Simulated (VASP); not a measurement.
AlV: single point with PBEsol

AlV:

```xyz
4
Lattice="3.7007 0.0000 0.0000 0.0000 4.1634 0.0000 0.0000 0.0000 4.2793" Properties=species:S:1:pos:R:3 pbc="T T T"
Al    0.0000    0.0000    0.0000
Al    1.8503    2.0817    0.0000
V     1.8503    0.0000    2.1396
V     0.0000    2.0817    2.1396
```

This cell differs from its parent crystal: equal strain along all axes, cell held: +6.0 %.

| Item | Value |
| --- | --- |
| Program | VASP 6.6.1 |
| Task | single point |
| Functional | PBEsol |
| Potentials or basis | VASP PAW PBE potentials, release 64 (Al, V_sv) |
| Cutoff | 520 eV |
| k mesh | 12 × 10 × 10 |
| Occupations | gaussian, width 0.1 eV |
| Spin | no spin polarisation |

| Property | Result |
| --- | --- |
| Pressure | -18.6 GPa |
| Band gap on the k mesh | zero (band 16 reaches 8.52 eV, above the bottom of band 17 at 6.86 eV) |

Stress tensor (GPa, compression positive):
```
-18.07   0.00   0.00
  0.00 -19.10   0.00
  0.00   0.00 -18.74
```

Levels at points of the mesh, in eV from the Fermi level:
```csv
k point,band 12,band 13,band 14,band 15,band 16,band 17,band 18,band 19,band 20,band 21
"(0.00, 0.00, 0.00)",-1.26,-1.23,-1.23,-0.97,-0.75,-0.55,0.71,1.05,1.34,1.96
"(0.50, 0.00, 0.00)",-1.52,-1.21,-1.21,-0.81,-0.81,0.15,0.15,1.12,1.12,2.82
"(0.00, 0.50, 0.00)",-1.41,-1.21,-1.21,-0.09,-0.09,0.21,0.21,0.54,0.54,3.55
"(0.50, 0.50, 0.00)",-4.45,-2.10,-2.10,-0.96,-0.96,1.00,1.00,1.42,1.42,4.20
"(0.00, 0.00, 0.50)",-2.58,-1.67,-1.15,-0.43,0.89,0.95,1.15,1.21,1.98,2.90
"(0.50, 0.00, 0.50)",-3.01,-0.89,-0.89,-0.23,-0.23,0.27,0.27,0.56,0.56,1.22
"(0.00, 0.50, 0.50)",-3.49,-0.50,-0.50,0.20,0.20,0.22,0.22,0.61,0.61,0.92
"(0.50, 0.50, 0.50)",-3.14,-1.71,-1.71,-1.27,-1.27,0.26,0.26,1.02,1.02,1.31
```

Run time: 2.5 min on 1 thread of Intel(R) Xeon(R) 6975P-C (Granite Rapids), on a shared host, peak memory 0.42 GiB.

Caveat: the cell differs from its parent crystal (equal strain along all axes, cell held: +6.0 %); the PAW data sets were made with another functional, which shifts forces and pressure a little.
